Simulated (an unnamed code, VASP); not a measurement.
**KCl (Fm-3m) in two plane-wave programs**

Wanted: the spread between two codes on one cell, functional and k mesh. The cell is taken from a series of runs on this material, whose earlier steps may have relaxed, scaled, displaced or heated it; both programs get it as it stands.

Program: the unnamed code. Level of theory: plane waves, with VASP 6.6.1 beside it; PBE0 form with 15 % exact exchange. Results are calculated unless marked as measured.

### Step 1. Set-up

The structure is cubic, space group Fm-3m (No. 225). Conventional cell: a = 6.243 Å, b = 6.243 Å, c = 6.243 Å, α = 90.00°, β = 90.00°, γ = 90.00°. Nearest to K lie 6 Cl at 3.12 Å. Nearest to Cl lie 6 K at 3.12 Å. Farther neighbours and most contacts between anions are not listed.

As a file:

```cif
data_structure
_symmetry_space_group_name_H-M 'Fm-3m'
_symmetry_Int_Tables_number 225
_cell_length_a 6.2430
_cell_length_b 6.2430
_cell_length_c 6.2430
_cell_angle_alpha 90.000
_cell_angle_beta 90.000
_cell_angle_gamma 90.000
_cell_volume 243.32
loop_
_atom_site_label
_atom_site_type_symbol
_atom_site_symmetry_multiplicity
_atom_site_Wyckoff_symbol
_atom_site_fract_x
_atom_site_fract_y
_atom_site_fract_z
_atom_site_occupancy
K1 K 4 a 0.00000 0.00000 0.00000 1
Cl1 Cl 4 b 0.50000 0.00000 0.00000 1
```

### Step 2. VASP: single point, PBE0 form with 15 % exact exchange

With cell and atoms fixed, the geometry can't cause a difference; cores, projectors, grids and the points listed under the comparison can.

Lines of VASP's logs that name or quote its potential files are left out.

The run reads the wave functions of an earlier VASP run, which isn't shown here.

File INCAR:

```
SYSTEM = KCl
PREC = Accurate
ENCUT = 400
EDIFF = 1E-06
NELM = 100
ISMEAR = 0
SIGMA = 0.01
LREAL = .FALSE.
ALGO = Normal
LHFCALC = .TRUE.
AEXX = 0.15
GGA = PE
LASPH = .TRUE.
NBANDS = 14
PRECFOCK = Fast
LORBIT = 11
LWAVE = .FALSE.
LCHARG = .FALSE.
KPAR = 8
ISIF = 2
```

File POSCAR:

```
KCl
1.0
    0.0000000000      3.1214817225      3.1214817225
    3.1214817225      0.0000000000      3.1214817225
    3.1214817225      3.1214817225      0.0000000000
K Cl
1 1
Direct
    0.0000000000      0.0000000000      0.0000000000
    0.5000000000      0.5000000000      0.5000000000
```

File KPOINTS:

```
Automatic mesh
0
Gamma
4 4 4
0 0 0
```

The projector-augmented-wave data sets are K_sv and Cl (PBE family, release 64).

Launch:

```bash
mpirun -np 8 vasp_std
```

Numbers of over 12 decimals in the logs are rounded to 6 here.

The log of the run:

```text
[banner, memory and clock lines left out]
running    8 mpi-ranks, on    1 nodes
 distrk:  each k-point on    1 cores,    8 groups
 distr:  one band on    1 cores,    1 groups

 POSCAR found type information on POSCAR K Cl
 POSCAR found :  2 types and       2 ions
|                                                                             |
|           W    W    AA    RRRRR   N    N  II  N    N   GGGG   !!!           |
|           W    W   A  A   R    R  NN   N  II  NN   N  G    G  !!!           |
|           W    W  A    A  R    R  N N  N  II  N N  N  G       !!!           |
|           W WW W  AAAAAA  RRRRR   N  N N  II  N  N N  G  GGG   !            |
|           WW  WW  A    A  R   R   N   NN  II  N   NN  G    G                |
|           W    W  A    A  R    R  N    N  II  N    N   GGGG   !!!           |
|                                                                             |
|     For optimal performance we recommend to set                             |
|       NCORE = 2 up to number-of-cores-per-socket                            |
|     NCORE specifies how many cores store one orbital (NPAR=cpu/NCORE).      |
|     This setting can greatly improve the performance of VASP for DFT.       |
|     The default, NCORE=1 might be grossly inefficient on modern             |
|     multi-core architectures or massively parallel machines. Do your        |
|     Unfortunately you need to use the default for GW and RPA                |
|     calculations (for HF NCORE is supported but not extensively tested      |
|     yet).                                                                   |
|                                                                             |

 LDA part: xc-table for (Slater+PW92), standard interpolation
 found WAVECAR, reading the header
 POSCAR, INCAR and KPOINTS ok, starting setup
 FFT: planning ... GRIDC
 FFT: planning ... GRID_SOFT
 FFT: planning ... GRID
 reading WAVECAR
 the WAVECAR file was read successfully
 initial charge from wavefunction
 entering main loop
       N       E                     dE             d eps       ncg     rms          rms(c)
DAV:   1    -0.774364060428E+01   -0.77436E+01   -0.43185E-02   242   0.222E+00    0.752E-01
DAV:   2    -0.774411214010E+01   -0.47154E-03   -0.21176E-03   298   0.363E-01    0.437E-01
DAV:   3    -0.774405847718E+01    0.53663E-04   -0.17554E-04   314   0.109E-01    0.244E-01
DAV:   4    -0.774404897801E+01    0.94992E-05   -0.27613E-05   288   0.438E-02    0.139E-01
DAV:   5    -0.774404724686E+01    0.17311E-05   -0.52640E-06   338   0.186E-02    0.803E-02
DAV:   6    -0.774404675656E+01    0.49030E-06   -0.10310E-06   210   0.928E-03
   1 F= -.77440468E+01 E0= -.77440468E+01  d E =-.207285E-72
```

From OUTCAR (step 2):

```text
ion  position               nearest neighbor table
   1  0.000  0.000  0.000-   2 3.12   2 3.12   2 3.12   2 3.12   2 3.12   2 3.12
   2  0.500  0.500  0.500-   1 3.12   1 3.12   1 3.12   1 3.12   1 3.12   1 3.12

  LATTYP: Found a face centered cubic cell.
 ALAT       =     6.2429634450

 Subroutine GETGRP returns: Found 48 space group operations
 (whereof 48 operations were pure point group operations)

The static configuration has the point symmetry O_h .

 Found      8 irreducible k-points:

   k-points           NKPTS =      8   k-points in BZ     NKDIM =     64   number of bands    NBANDS=     14

   dimension x,y,z NGX =    30 NGY =   30 NGZ =   30
   dimension x,y,z NGXF=    60 NGYF=   60 NGZF=   60

   ENCUT  =  400.0 eV  29.40 Ry    5.42 a.u.   7.20  7.20  7.20*2*pi/ulx,y,z

   NELECT =      16.0000    total number of electrons

 k-points in reciprocal lattice and weights: Automatic mesh
   0.00000000  0.00000000  0.00000000       0.016
   0.25000000  0.00000000  0.00000000       0.125
   0.50000000  0.00000000  0.00000000       0.062
   0.25000000  0.25000000  0.00000000       0.094
   0.50000000  0.25000000  0.00000000       0.375
  -0.25000000  0.25000000  0.00000000       0.188
   0.50000000  0.50000000  0.00000000       0.047
  -0.25000000  0.50000000  0.25000000       0.094

  exchange ACFDT corr.  =         0.00000000  see jH, gK, PRB 81, 115126

 average (electrostatic) potential at core
       1 -33.0374       2 -91.6999

 E-fermi :  -2.4536

 k-point     1 :       0.0000    0.0000    0.0000
  band No.  band energies     occupation
    ...
      4     -13.6179      2.00000
      5     -13.6179      2.00000
      6      -2.5797      2.00000
      7      -2.5797      2.00000
      8      -2.5797      2.00000
      9       3.9249      0.00000
     10       7.2057      0.00000
     11       7.2057      0.00000
     12       7.2057      0.00000
     13       8.1750      0.00000
    ...

 k-point     2 :       0.2500    0.0000    0.0000
  band No.  band energies     occupation
    ...
      4     -13.6222      2.00000
      5     -13.4909      2.00000
      6      -3.2072      2.00000
      7      -2.7634      2.00000
      8      -2.7634      2.00000
      9       5.2238      0.00000
     10       6.9591      0.00000
     11       8.0090      0.00000
     12       8.0090      0.00000
     13       9.0330      0.00000
    ...

 k-point     3 :       0.5000    0.0000    0.0000
  band No.  band energies     occupation
    ...
      4     -13.6264      2.00000
      5     -13.3726      2.00000
      6      -3.7176      2.00000
      7      -2.9353      2.00000
      8      -2.9353      2.00000
      9       6.3213      0.00000
     10       7.4898      0.00000
     11       9.5820      0.00000
     12       9.5820      0.00000
     13      10.2800      0.00000
    ...

  Total        0.4079418      0.4079418      0.4079418      0.0000000      0.0000000     -0.0000000
  in kB       10.7447518     10.7447518     10.7447518      0.0000000      0.0000000     -0.0000000
  external PRESSURE =      10.7447518 kB  Pullay stress =       0.0000000 kB

  energy-cutoff  :      400.00
  volume of cell :       60.83
      direct lattice vectors                 reciprocal lattice vectors
     0.000000000  3.121481723  3.121481723    -0.160180339  0.160180339  0.160180339
     3.121481723  0.000000000  3.121481723     0.160180339 -0.160180339  0.160180339
     3.121481723  3.121481723  0.000000000     0.160180339  0.160180339 -0.160180339

 POSITION                                       TOTAL-FORCE (eV/Angst)
 -----------------------------------------------------------------------------------
      0.00000      0.00000      0.00000         0.000000      0.000000      0.000000
      3.12148      3.12148      3.12148         0.000000      0.000000      0.000000
 -----------------------------------------------------------------------------------
    total drift:                               -0.000000     -0.000000     -0.000000

  FREE ENERGIE OF THE ION-ELECTRON SYSTEM (eV)
  ---------------------------------------------------
  free  energy   TOTEN  =        -7.7440467566 eV

  energy  without entropy=       -7.7440467566  energy(sigma->0) =       -7.74404676

 total charge
# of ion       s       p       d       tot
------------------------------------------
    1        1.958   5.609   0.023   7.590
    2        1.584   3.586   0.000   5.170
--------------------------------------------------
tot          3.542   9.195   0.023  12.760

[... 3 further parts left out ...]
```

The run ends at a pressure of 1.07 GPa.

### Step 3. The unnamed code: single point, PBE0 form with 15 % exact exchange

The unnamed code runs on its default PAW (the set named soft_2) files.

The same cell, functional and mesh now go to the unnamed code.

File input.yaml:

```yaml
crystal:
  lattice:
    - [0.0, 3.1214817225, 3.1214817225]
    - [3.1214817225, 0.0, 3.1214817225]
    - [3.1214817225, 3.1214817225, 0.0]
  atoms:
    - { symbol: K, position: [0.0, 0.0, 0.0] }
    - { symbol: Cl, position: [0.5, 0.5, 0.5] }
basis:
  ecutwfc: 420.0
  ecutrho_ratio: 4
  xc_grid: 2
  fft_grid_basis: typed
  precision: f64
kpoints:
  mp_grid: { grid: [4, 4, 4] }
  band_path: { path: [VBM, CBM], npoints: 1 }
hamiltonian:
  xc: { preset: pbe0, exx: 0.15 }
  pseudopotentials: { kind: paw }
scf:
  max_iter: 60
  occupations: { method: fixed }
output:
  forces: true
checkpoint:
  write: "../host.hyb2.run"
  compress: false
  write_wavefunctions: true
  write_every: 100000
```

Launch:

```bash
dft run input.yaml --threads 10 --pin off --max-ram 65945MiB --backend cuda --events-out ev --progress --plain --runs-dir out
```

The log of the run:

```text
Engine: dft, x86_64-unknown-linux-gnu
Pseudopotentials: kind: paw
Pseudopotential: K, paw, valence charge 9, recommended cutoff 420 eV (normal), K.paw
Pseudopotential: Cl, paw, valence charge 7, recommended cutoff 420 eV (normal), Cl.paw
Functional definition: unnamed
  parameter a_1 = 0.15
  exchange = (1 - a_1)*pbe_x + a_1*exact_x
  correlation = pbe_c
davidson cushion auto → on  (no smearing: the cushion is to keep the highest requested band from converging to the state above it; pin scf.eigensolver.cushion to override)
device memory: the entry about to start is reckoned to put 2.0 GiB on a device that reports 78.6 GiB free
GPU FFT provider: cuFFT
GPU libraries: cuBLAS 13.8.2, cuFFT 12.4.0, cuSOLVER 12.3.4
Crystal: 2 atoms, lattice volume = 60.829 Å³
Basis set: ecut = 420 eV, 1243 PW (Γ), exchange–correlation on 60×60×60 points (8 copies of the dense FFT grid, shifted against one another)
Bands: 12, of which v1, the nominal top of the filled ones, is band 8 counted from 1 (7 counted from 0)
Symmetry: 48 space group operations
Space group: Fm-3m (ITA 225), of the structure as read, at distance tolerance 3.9e-5 Å
k-points: 8 of 64
Non-local potential: K, projectors of the file, l = 0: 3, l = 1: 2, l = 2: 2
Non-local potential: Cl, projectors of the file, l = 0: 2, l = 1: 2, l = 2: 2
PAW form: soft (Blöchl's): semilocal exchange-correlation on the pseudo side does not see the compensation charge
PAW frozen core: K, regenerated for the run's functional, and the local potential with it (the file was generated under x = pbe(κ = 0.804, μ = 0.219515), c = pbe(β = 0.066725))
PAW frozen core: Cl, regenerated for the run's functional, and the local potential with it (the file was generated under x = pbe(κ = 0.804, μ = 0.219515), c = pbe(β = 0.066725))
PAW one-centre angular grid: K, 110 points (default); XC on 64 Gauss nodes
PAW one-centre angular grid: Cl, 110 points (default); XC on 64 Gauss nodes
Initial density: superposition of atomic densities (neutral atoms: chi_scale 0, normalization atom), corrected by the library's trained network
Initial wavefunctions: pseudopotential atomic-orbital guess
GPU buffer pool allocated for 27000 grid points (all kernels)
GPU transforms: local potential and band sums: pruned to the plane-wave sphere, on 30×30×30
Functional: x = pbe(κ = 0.804, μ = 0.219515), c = pbe(β = 0.066725), warm-up for x = 0.85 pbe(κ = 0.804, μ = 0.219515) + 0.15 exact, c = pbe(β = 0.066725)
SCF iter   1: F=—  HF=-2621.209876 eV  |F-HF|=—  |Δ(HF+E_count)|=         —  Δρ=4.69e-4  dr2=1.78e-4  ethr=1.77e-3  ⟨swp⟩=2.0  Hψ=759  notcnv=0
preconditioner: auto → none  [insulator: Δε(μ)=5.262 eV  Ē_g=15.375 eV  n_scr=14 (ndim 8)  ℏωp=17.8 eV  f_vac=0.077]
iter 2 solved again at ethr=3.70e-8 eV; its pass at ethr=1.11e-6 eV (dr2=5.92e-6 eV) is discarded
SCF iter   2: F=-2621.209838 eV  HF=-2621.209840 eV  |F-HF|=1.59e-6  |Δ(HF+E_count)|=   3.57e-5  Δρ=1.13e-4  dr2=5.91e-6  ethr=3.70e-8  ⟨swp⟩=3.6  Hψ=606  notcnv=0  defer=3
SCF 1 stopped early in 2 iterations: F = -2621.209838 eV  dr2 = 5.91e-6
  greatest PAW one-centre occupation: 0.987 electrons in one spin orbital (limit 2), on the K atom at site 0 (counted from 0), in its partial waves of l = 0
device memory: the entry about to start is reckoned to put 2.7 GiB on a device that reports 78.5 GiB free
GPU FFT provider: cuFFT
GPU libraries: cuBLAS 13.8.2, cuFFT 12.4.0, cuSOLVER 12.3.4
Initial density: handed on by an earlier stage of this run
Initial wavefunctions: those handed on with the density
GPU buffer pool allocated for 27000 grid points (all kernels)
GPU transforms: local potential and band sums: pruned to the plane-wave sphere, on 30×30×30
Functional: x = 0.85 pbe(κ = 0.804, μ = 0.219515) + 0.15 exact, c = pbe(β = 0.066725)
Exchange kernel: α = 0.1500, full range, Wigner–Seitz truncation, v(0) = 8579.0732 eV·Å³, q-mesh 4×4×4, nearest image of the exchange supercell L = 17.66 Å, pair-density grid 18×18×18, without the augmentation charges, whose exchange is taken in its separable form by FFT convolution over the k-point mesh (sized by the pseudopotential files, 25×25×25 at the most), smooth part of the exact exchange by density-matrix convolution in up to 1.13 GiB of GPU memory as planned if the GPU has room (build and FFT work areas not counted)
Frozen-core exchange: fock
SCF iter   1: F=—  HF=-2622.476326 eV  |F-HF|=—  |Δ(HF+E_count)|=         —  Δρ=1.62e-3  dr2=1.18e-3  ethr=3.70e-7  ⟨swp⟩=9.1  Hψ=587  notcnv=0
preconditioner: auto → none  [insulator: Δε(μ)=6.505 eV  Ē_g=17.013 eV  n_scr=14 (ndim 8)  ℏωp=17.8 eV  f_vac=0.077]
SCF iter   2: F=—  HF=-2622.476005 eV  |F-HF|=—  |Δ(HF+E_count)|=   3.21e-4  Δρ=7.53e-4  dr2=2.08e-4  ethr=3.70e-7  ⟨swp⟩=5.0  Hψ=360  notcnv=0
SCF iter   3: F=—  HF=-2622.476522 eV  |F-HF|=—  |Δ(HF+E_count)|=   5.18e-4  Δρ=2.24e-4  dr2=4.40e-5  ethr=3.70e-7  ⟨swp⟩=5.0  Hψ=334  notcnv=0  defer=1
SCF iter   4: F=-2622.476511 eV  HF=-2622.476510 eV  |F-HF|=1.13e-7  |Δ(HF+E_count)|=   1.18e-5  Δρ=2.52e-5  dr2=4.61e-7  ethr=2.67e-7  ⟨swp⟩=3.4  Hψ=275  notcnv=0
SCF 2 stopped early in 4 iterations: F = -2622.476511 eV  dr2 = 4.61e-7
  greatest PAW one-centre occupation: 0.988 electrons in one spin orbital (limit 2), on the K atom at site 0 (counted from 0), in its partial waves of l = 0
hybrid outer 1: dexx = +5.847e-4 eV, tail = 1.59e-6 eV
GPU FFT provider: cuFFT
GPU libraries: cuBLAS 13.8.2, cuFFT 12.4.0, cuSOLVER 12.3.4
GPU buffer pool allocated for 27000 grid points (all kernels)
GPU transforms: local potential and band sums: pruned to the plane-wave sphere, on 30×30×30
Exchange kernel: α = 0.1500, full range, Wigner–Seitz truncation, v(0) = 8579.0732 eV·Å³, q-mesh 4×4×4, nearest image of the exchange supercell L = 17.66 Å, pair-density grid 18×18×18, without the augmentation charges, whose exchange is taken in its separable form by FFT convolution over the k-point mesh (sized by the pseudopotential files, 25×25×25 at the most), smooth part of the exact exchange by density-matrix convolution in up to 1.13 GiB of GPU memory as planned if the GPU has room (build and FFT work areas not counted)
Frozen-core exchange: fock
SCF iter   1: F=—  HF=-2622.476522 eV  |F-HF|=—  |Δ(HF+E_count)|=         —  Δρ=1.79e-5  dr2=2.33e-7  ethr=4.97e-8  ⟨swp⟩=3.8  Hψ=268  notcnv=0
preconditioner: auto → none  [insulator: Δε(μ)=6.500 eV  Ē_g=17.016 eV  n_scr=14 (ndim 8)  ℏωp=17.8 eV  f_vac=0.081]
SCF iter   2: F=-2622.476522 eV  HF=-2622.476522 eV  |F-HF|=3.36e-9  |Δ(HF+E_count)|=   1.58e-8  Δρ=5.22e-6  dr2=8.02e-9  ethr=1.42e-9  ⟨swp⟩=4.0  Hψ=294  notcnv=0  defer=2
SCF 3 converged in 2 iterations: F = -2622.476522 eV  dr2 = 8.02e-9
  Residual-converged pass: ⟨swp⟩=2.9  Hψ=211  notcnv=0  max |occ|·‖R‖ = 6.3e-6 eV (tolerance 6.7e-6 eV)  dr2=8.00e-9  dr2_onsite=8.27e-10  max |Δocc| = 0.0e0
hybrid outer 2: dexx = +4.282e-8 eV, tail = 1.79e-8 eV, Δε = 5.63e-4 eV (about 6.40e-5 eV left of the loop's levels)
device memory: the entry about to start is reckoned to put 0.4 GiB on a device that reports 78.5 GiB free
NSCF: frozen V_eff on 16 k-points, pencils in batches of 32, up to order 56
device memory: the entry about to start is reckoned to put 0.4 GiB on a device that reports 78.5 GiB free
NSCF: frozen V_eff on 14 k-points, pencils in batches of 32, up to order 56
device memory: the entry about to start is reckoned to put 0.3 GiB on a device that reports 78.5 GiB free
NSCF: frozen V_eff on 3 k-points
device memory: the entry about to start is reckoned to put 0.3 GiB on a device that reports 78.5 GiB free
NSCF: frozen V_eff on 2 k-points
device memory: the entry about to start is reckoned to put 0.3 GiB on a device that reports 78.5 GiB free
NSCF: frozen V_eff on 2 k-points
device memory: the entry about to start is reckoned to put 0.3 GiB on a device that reports 78.5 GiB free
NSCF: frozen V_eff on 2 k-points
device memory: the entry about to start is reckoned to put 0.3 GiB on a device that reports 78.5 GiB free
NSCF: frozen V_eff on 2 k-points
hybrid SCF converged: 2 outer / 6 inner (+2 warm-up), last move |dexx| = 4.28e-8 eV, tail = 1.79e-8 eV
Stability not checked: this state was not tested for a lower state beside it, because the functional holds exact exchange (a hybrid, or Hartree-Fock), whose exchange loop this test does not read (fock_operator; see scf.lower_state_search)
Free energy (F): -2622.476522 eV
Frozen-core exchange: fock
Harris-Foulkes:  -2622.476522 eV  (|F-HF|=3.36e-9)
Internal energy: -2622.476522 eV  (E = F + TS)
E sigma→0 (E₀):  -2622.476522 eV
Fermi energy:    0.187608 eV
--- Per-component energies (eV) ---
  E_band       = -148.487962
  E_kinetic    = 416.596514
  E_local      = -824.750194  (includes V_loc(G=0)·N_el)
  E_nonlocal   = 40.993054
  E_hartree    = 276.387008
  E_xc         = -209.784186
  E_vxc        = -248.572544  (∫ρ·V_xc dr)
  E_exx        = -27.675594  (= α·E_x^exact, valence–valence)
  E_paw        = -1448.361655  (= ΣΔE_a)
  E_vpaw       = -30.178207  (= ΣTr[D̂ρ^β])
  E_aug_tail   = 0.000087  (compensation charges beyond the density's cutoff)
  E_ewald      = -845.737225
  E_core_change = -0.144329  (= ΣΔE_core)
  E_smearing   = -0.000000  (= −TS)
  E_closure    = -0.000000  (closes the sum)
  Σ components = -2622.476522   (vs F -2622.476522, Δ=4.55e-13)
--- Forces (eV/Å), atoms counted from 1 ---
  atom   1  K      0.00000000    -0.00000000    -0.00000000
  atom   2  Cl     0.00000000    -0.00000000     0.00000000
  max |Σ_I F_I| component: 7.95e-30 eV/Å
--- Band table (eV; the first three rows and the last of 8) ---
  k-point 0: bands = ["-28.1935", "-12.6646", "-10.8365", "-10.8365", "-10.8365", "0.1876", "0.1876", "0.1876", "6.6870", "9.9571"]
  k-point 1: bands = ["-28.1873", "-12.7573", "-10.8408", "-10.8408", "-10.7101", "-0.4409", "0.0023", "0.0023", "7.9869", "9.7141"]
  k-point 2: bands = ["-28.1811", "-12.8401", "-10.8450", "-10.8450", "-10.5923", "-0.9522", "-0.1711", "-0.1711", "9.0770", "10.2553"]
  k-point 7: bands = ["-28.1773", "-12.6462", "-10.9486", "-10.9486", "-10.7468", "-0.3439", "-0.3225", "-0.3225", "9.5701", "9.5701"]
  guard bands above this table: 2 of the run's 12 bands. The solve was not asked for them (output.publish_guard_bands: true or output.eigenvalues: true publishes all)
```

Elapsed: 4.9 s, on 1 × NVIDIA H100 80GB HBM3 with 10 threads of AMD EPYC 7R13 (Zen 3), shared host; peak memory 1.1 GiB.

### Step 4. Comparison

Known differences besides the potentials themselves: exact exchange at q = 0 is treated differently, which shows on coarse meshes; VASP keeps PBE cores, the unnamed code makes them for the functional; fixed occupations in the unnamed code, narrow Gaussian smearing in VASP; the cutoff is 420 eV in the unnamed code and 400 eV in VASP; VASP takes a coarser grid for exact exchange (PRECFOCK = Fast). Total energies have different zeros and are not compared.

The two programs side by side:

```tsv
quantity	unnamed code	VASP	difference
gap on the k mesh (eV)	6.499	6.505	-0.005
```

A gap on the mesh is an upper bound, since the band edges may lie between its points.

### Step 5. Summary of results

| Property | Result |
| --- | --- |
| difference in gap on the k mesh (single point, PBE0 form with 15 % exact exchange) | -0.0052 eV |

The difference in gap on the k mesh is -0.0052 eV (single point, PBE0 form with 15 % exact exchange), within the 0.08 eV picked in this series as the mark of a large difference. Such differences can come from data sets, numerical settings and the points named under the comparisons, not from the functional's error against experiment.

[Lines on the potential files, build, host, timing and source positions are cut from VASP's logs without a mark.]

[Logs are printed without paths, hosts, clocks, repeated set-up lines and the standing remarks that a program may print on its own settings, such as how far it seeks lower states.]

[Hosts, paths, dates, database ids (printed as entryN), source tags and the programs' standing remarks are cut or masked in the printed files.]

[VASP runs that did not converge can be left out without a line of their own.]
